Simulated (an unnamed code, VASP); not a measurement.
# SnPHO3: VASP beside the unnamed code

One calculation is typed for both programs; each brings its own data sets. How far apart do they land? The cell is taken from a series of runs on this material, whose earlier steps may have relaxed, scaled, displaced or heated it; both programs get it as it stands.

Program: the unnamed code. Level of theory: plane waves, with VASP 6.6.1 beside it; HSE06. Results are calculated unless marked as measured.

## (1) The starting structure

It takes space group Cc (No. 9, monoclinic). The conventional cell has a = 7.076 Å, b = 12.347 Å, c = 4.682 Å, α = 90.00°, β = 120.93°, γ = 90.00°. Sn has 3 O at 2.17 to 2.24 Å nearest. Nearest to H lie 1 P at 1.41 Å. Nearest to P lie 1 H at 1.41 Å and 3 O at 1.54 to 1.55 Å. Nearest to O lie 1 P at 1.54 Å and 1 Sn at 2.24 Å. Nearest to O lie 1 P at 1.54 Å and 1 Sn at 2.17 Å. O has 1 P at 1.55 Å and 1 Sn at 2.19 Å nearest. Farther neighbours and most contacts between anions are not listed.

## (2) VASP: single point, HSE06

A single point takes one fixed geometry, so differences don't come from the geometry; what else differs is listed under the comparison.

Lines of VASP's logs that name or quote its potential files are left out.

The run reads the wave functions of an earlier VASP run, which isn't shown here.

Contents of INCAR:

```
SYSTEM = SnPHO3
PREC = Accurate
ENCUT = 520
EDIFF = 1E-06
NELM = 100
ISMEAR = 0
SIGMA = 0.01
LREAL = .FALSE.
ALGO = Normal
LHFCALC = .TRUE.
AEXX = 0.25
GGA = PE
HFSCREEN = 0.208
LASPH = .TRUE.
NBANDS = 50
PRECFOCK = Fast
LORBIT = 11
LWAVE = .FALSE.
LCHARG = .FALSE.
KPAR = 8
NCORE = 2
ISIF = 2
```

Contents of POSCAR:

```
SnPHO3
1.0
    3.5378500000     -6.1734000000      0.0000000000
    3.5378500000      6.1734000000      0.0000000000
   -2.4064519505      0.0000000000      4.0161146174
Sn H P O
2 2 2 6
Direct
    0.0346348397      0.7576168482      0.9413116492
    0.7576168482      0.0346348397      0.4413116492
    0.4125363365      0.3019608886      0.8969282820
    0.3019608886      0.4125363365      0.3969282820
    0.6386177545      0.3656956079      0.1089343280
    0.3656956079      0.6386177545      0.6089343280
    0.7626875130      0.6070401173      0.4190579079
    0.6070401173      0.7626875130      0.9190579079
    0.5656347291      0.1431609431      0.1739910490
    0.1431609431      0.5656347291      0.6739910490
    0.7922713772      0.3988630448      0.9166467840
    0.3988630448      0.7922713772      0.4166467840
```

Contents of KPOINTS:

```
Automatic mesh
0
Gamma
4 4 4
0 0 0
```

Potentials, in the order of the species: Sn_d, H, P and O (PBE family, release 64).

On the command line:

```bash
$ mpirun -np 16 vasp_std
```

Numbers of over 12 decimals in the logs are rounded to 6 here.

The program printed:

```text
[banner, memory and clock lines left out]
running   16 mpi-ranks, on    1 nodes
 distrk:  each k-point on    2 cores,    8 groups
 distr:  one band on    2 cores,    1 groups

 POSCAR found type information on POSCAR SnH P O
 POSCAR found :  4 types and      12 ions
 LDA part: xc-table for (Slater+PW92), standard interpolation
 found WAVECAR, reading the header
 POSCAR, INCAR and KPOINTS ok, starting setup
 FFT: planning ... GRIDC
 FFT: planning ... GRID_SOFT
 FFT: planning ... GRID
 reading WAVECAR
 the WAVECAR file was read successfully
 initial charge from wavefunction
 entering main loop
       N       E                     dE             d eps       ncg     rms          rms(c)
DAV:   1    -0.907974463752E+02   -0.90797E+02   -0.15705E+00  3036   0.883E+00    0.199E+00
DAV:   2    -0.908304510351E+02   -0.33005E-01   -0.25132E-01  2880   0.235E+00    0.249E+00
DAV:   3    -0.908231581415E+02    0.72929E-02   -0.20987E-02  3824   0.102E+00    0.160E+00
DAV:   4    -0.908220200557E+02    0.11381E-02   -0.54906E-03  3288   0.404E-01    0.890E-01
DAV:   5    -0.908214451577E+02    0.57490E-03   -0.65036E-04  2936   0.162E-01    0.490E-01
DAV:   6    -0.908212564831E+02    0.18867E-03   -0.22519E-04  3136   0.906E-02    0.273E-01
DAV:   7    -0.908212040691E+02    0.52414E-04   -0.35974E-05  3728   0.521E-02    0.159E-01
DAV:   8    -0.908211864880E+02    0.17581E-04   -0.14290E-05  3416   0.348E-02    0.910E-02
DAV:   9    -0.908211827310E+02    0.37569E-05   -0.76876E-06  3264   0.197E-02    0.510E-02
DAV:  10    -0.908211820551E+02    0.67593E-06   -0.13456E-06  2168   0.925E-03
   1 F= -.90821182E+02 E0= -.90821182E+02  d E =-.264959E-96
```

From OUTCAR (step 2):

```text
ion  position               nearest neighbor table
   1  0.035  0.758  0.941-  10 2.17  11 2.19   7 2.24  12 2.80   5 3.26
   2  0.758  0.035  0.441-   9 2.17  12 2.19   8 2.24  11 2.80   6 3.26
   3  0.413  0.302  0.897-   5 1.41
   4  0.302  0.413  0.397-   6 1.41
   5  0.639  0.366  0.109-   3 1.41   9 1.54   7 1.54  11 1.55   1 3.26
   6  0.366  0.639  0.609-   4 1.41  10 1.54   8 1.54  12 1.55   2 3.26
   7  0.763  0.607  0.419-   5 1.54   1 2.24
   8  0.607  0.763  0.919-   6 1.54   2 2.24
   9  0.566  0.143  0.174-   5 1.54   2 2.17
  10  0.143  0.566  0.674-   6 1.54   1 2.17
  11  0.792  0.399  0.917-   5 1.55   1 2.19   2 2.80
  12  0.399  0.792  0.417-   6 1.55   2 2.19   1 2.80

  LATTYP: Found a base centered monoclinic cell.
 ALAT       =     7.0757000000
 B/A-ratio  =     1.7449580960
 C/A-ratio  =     0.6616871829
 COS(beta)  =    -0.5139904634

 Subroutine GETGRP returns: Found  2 space group operations
 (whereof  1 operations were pure point group operations)

The static configuration has the point symmetry C_1 .
 The point group associated with its full space group is C_1h.

 Found     24 irreducible k-points:

   k-points           NKPTS =     24   k-points in BZ     NKDIM =     64   number of bands    NBANDS=     50

   dimension x,y,z NGX =    54 NGY =   54 NGZ =   36
   dimension x,y,z NGXF=   108 NGYF=  108 NGZF=   72

   ENCUT  =  520.0 eV  38.22 Ry    6.18 a.u.  13.23 13.23  8.71*2*pi/ulx,y,z

   NELECT =      76.0000    total number of electrons

 k-points in reciprocal lattice and weights: Automatic mesh
   0.00000000  0.00000000  0.00000000       0.016
   0.25000000  0.00000000  0.00000000       0.062
   0.50000000  0.00000000  0.00000000       0.031
   0.25000000  0.25000000  0.00000000       0.031
   0.50000000  0.25000000  0.00000000       0.062
  -0.25000000  0.25000000  0.00000000       0.031
   0.50000000  0.50000000  0.00000000       0.016
   0.00000000  0.00000000  0.25000000       0.031
   0.25000000  0.00000000  0.25000000       0.062
[...]
-0.25000000  0.25000000  0.50000000       0.031
   0.50000000  0.50000000  0.50000000       0.016

  exchange ACFDT corr.  =         0.00000000  see jH, gK, PRB 81, 115126

 average (electrostatic) potential at core
       1 -97.0781       2 -97.0781       3 -29.7346       4 -29.7346       5 -83.4159
       6 -83.4159       7 -65.7575       8 -65.7575       9 -65.9155      10 -65.9155
      11 -65.9662      12 -65.9662

 E-fermi :   2.1781

 k-point     1 :       0.0000    0.0000    0.0000
  band No.  band energies     occupation
    ...
     34      -0.6225      2.00000
     35      -0.2904      2.00000
     36      -0.2750      2.00000
     37       0.9690      2.00000
     38       2.0322      2.00000
     39       6.7800      0.00000
     40       8.1176      0.00000
     41       8.1781      0.00000
     42       8.4048      0.00000
     43       8.6373      0.00000
    ...

 k-point     2 :       0.2500    0.0000    0.0000
  band No.  band energies     occupation
    ...
     34      -0.4867      2.00000
     35      -0.3569      2.00000
     36      -0.2880      2.00000
     37       0.9766      2.00000
     38       1.8921      2.00000
     39       7.0274      0.00000
     40       7.8929      0.00000
     41       8.0789      0.00000
     42       8.4526      0.00000
     43       8.9452      0.00000
    ...

 k-point     3 :       0.5000    0.0000    0.0000
  band No.  band energies     occupation
    ...
     34      -0.5364      2.00000
     35      -0.3914      2.00000
     36      -0.2551      2.00000
     37       0.9876      2.00000
     38       1.7338      2.00000
     39       7.3877      0.00000
     40       7.6217      0.00000
     41       8.0608      0.00000
     42       8.6856      0.00000
     43       8.9176      0.00000
    ...

  Total       -3.1431510     -3.3219241     -2.7466294      0.0000000      0.0000000     -0.1747878
  in kB      -28.7062124    -30.3389372    -25.0848042      0.0000000      0.0000000     -1.5963263
  external PRESSURE =     -28.0433180 kB  Pullay stress =       0.0000000 kB

  energy-cutoff  :      520.00
  volume of cell :      175.43
      direct lattice vectors                 reciprocal lattice vectors
     3.537850000 -6.173400000  0.000000000     0.141328773 -0.080992646  0.084684063
     3.537850000  6.173400000  0.000000000     0.141328773  0.080992646  0.084684063
    -2.406451951  0.000000000  4.016114617     0.000000000  0.000000000  0.248996878

 POSITION                                       TOTAL-FORCE (eV/Angst)
 -----------------------------------------------------------------------------------
      0.53765      4.46326      3.78042        -0.207825     -0.229866     -0.303982
      1.74087     -4.46326      1.77236        -0.207825      0.229866     -0.303982
      0.36937     -0.68263      3.60217         0.135891     -0.236948      0.196131
      1.57260      0.68263      1.59411         0.135891      0.236948      0.196131
      3.29096     -1.68486      0.43749         0.110429     -0.284570      0.178587
      2.08774      1.68486      2.44555         0.110429      0.284570      0.178587
      3.83745     -0.96087      1.68298        -0.344098     -0.604097     -0.557903
      2.63422      0.96087      3.69104        -0.344098      0.604097     -0.557903
      2.08891     -2.60810      0.69877         0.733016      0.286047      0.001942
      0.88569      2.60810      2.70683         0.733016     -0.286047      0.001942
      2.00819     -2.42867      3.68136        -0.427412      0.537824      0.485226
      3.21141      2.42867      1.67330        -0.427412     -0.537824      0.485226
 -----------------------------------------------------------------------------------
    total drift:                               -0.000221     -0.000016      0.000495

  FREE ENERGIE OF THE ION-ELECTRON SYSTEM (eV)
  ---------------------------------------------------
  free  energy   TOTEN  =       -90.8211820551 eV

  energy  without entropy=      -90.8211820551  energy(sigma->0) =      -90.82118206

 total charge
# of ion       s       p       d       tot
------------------------------------------
    1        1.391   0.595  10.049  12.035
    2        1.391   0.595  10.049  12.035
    3        0.604   0.023   0.000   0.627
    4        0.604   0.023   0.000   0.627
    5        0.928   1.502   0.000   2.430
    6        0.928   1.502   0.000   2.430
    7        1.576   3.590   0.000   5.166
    8        1.576   3.590   0.000   5.166
    9        1.573   3.608   0.000   5.181
   10        1.573   3.608   0.000   5.181
   11        1.575   3.586   0.000   5.161
   12        1.575   3.586   0.000   5.161
--------------------------------------------------
tot         15.296  25.808  20.098  61.202

[... 3 further parts left out ...]
```

The run ends at a pressure of -2.80 GPa, with forces up to 0.89 eV/Å.

(Continued in part 2 of 2.)

[Lines on the potential files, build, host, timing and source positions are cut from VASP's logs without a mark.]

[Logs are printed without paths, hosts, clocks, repeated set-up lines and the standing remarks that a program may print on its own settings, such as how far it seeks lower states.]

[Hosts, paths, dates, database ids (printed as entryN), source tags and the programs' standing remarks are cut or masked in the printed files.]

[VASP runs that did not converge can be left out without a line of their own.]
